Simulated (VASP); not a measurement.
# Settings for P: self-consistent run

P, sheet, 4 atoms in the cell. AM05; PAW potentials P (PBE set). VASP 6.6.1.

Wanted: energy within 1 meV/atom.

What the run is for: comparing ways to reach the ground state; Accuracy asked: standard.

POSCAR:
```
P
1.0
    4.5436355900      0.0000000000      0.0000000000
    0.0000000000     -3.2954862482      0.0000000000
    0.0000000000      0.0000000000    -18.0954456430
P
4
Direct
    0.0000000000      0.0000000000      0.4421001924
    0.1776303400      0.0000000000      0.5578998076
    0.6776303400      0.5000000000      0.4421001924
    0.5000000000      0.5000000000      0.5578998076
```

## Way to the ground state (with a PBE run first, the time holds both)

| Way to the ground state (with a PBE run first, the time holds both) | Energy less reference (meV/atom) | Time (s) |
|---|---|---|
| plain run (ALGO Normal) | crashed | 166 |
| PBE orbitals, then all bands at once (ALGO All, ISEARCH 1) | 0.0 | 257 |
| PBE orbitals, then ALGO Normal | crashed | 46 |
| ALGO Fast | no result | 220 |
| all bands at once from scratch | 0.0 | 226 |
| PBE orbitals, then damped steps (TIME 0.2) | no result | 159 |
| PBE orbitals, then damped steps (TIME 0.5) | no result | 151 |
| linear mixing | no result | 189 |
| slow linear mixing | no result | 390 |
| more empty bands | crashed | 305 |

Chosen: all bands at once from scratch, the fastest of those that stay within half of the tolerance.

VASP's message at the runs that stop: EDDAV: Call to ZHEGV failed. Returncode = 8 2 12.

VASP's message at the runs that stop: EDDAV: Call to ZHEGV failed. Returncode = 7 1 8.

## The input

INCAR:
```
SYSTEM = P
  ALGO = All
  DIPOL = 0.5 0.5 0.500
  EDIFF = 1E-6
  EFERMI = MIDGAP
  ENCUT = 400
  GGA = AM
  GGA_COMPAT = .FALSE.
  IDIPOL = 3
  ISEARCH = 1
  ISIF = 0
  ISMEAR = 0
  LASPH = .TRUE.
  LCHARG = .FALSE.
  LDIPOL = .TRUE.
  LREAL = .FALSE.
  LWAVE = .FALSE.
  NELM = 100
  NELMDL = -8
  PREC = Accurate
  SIGMA = 0.03
```

KPOINTS:
```
k-points
0
Gamma
  4 5 1
```

Commands:
```
cat potpaw_PBE.64/P/POTCAR > POTCAR
mpirun -np 1 vasp_std > vasp.out
```

The chosen input took VASP 6.6.1 226 s on 1 core (AMD EPYC 7R13 (Zen 3)), a shared host.
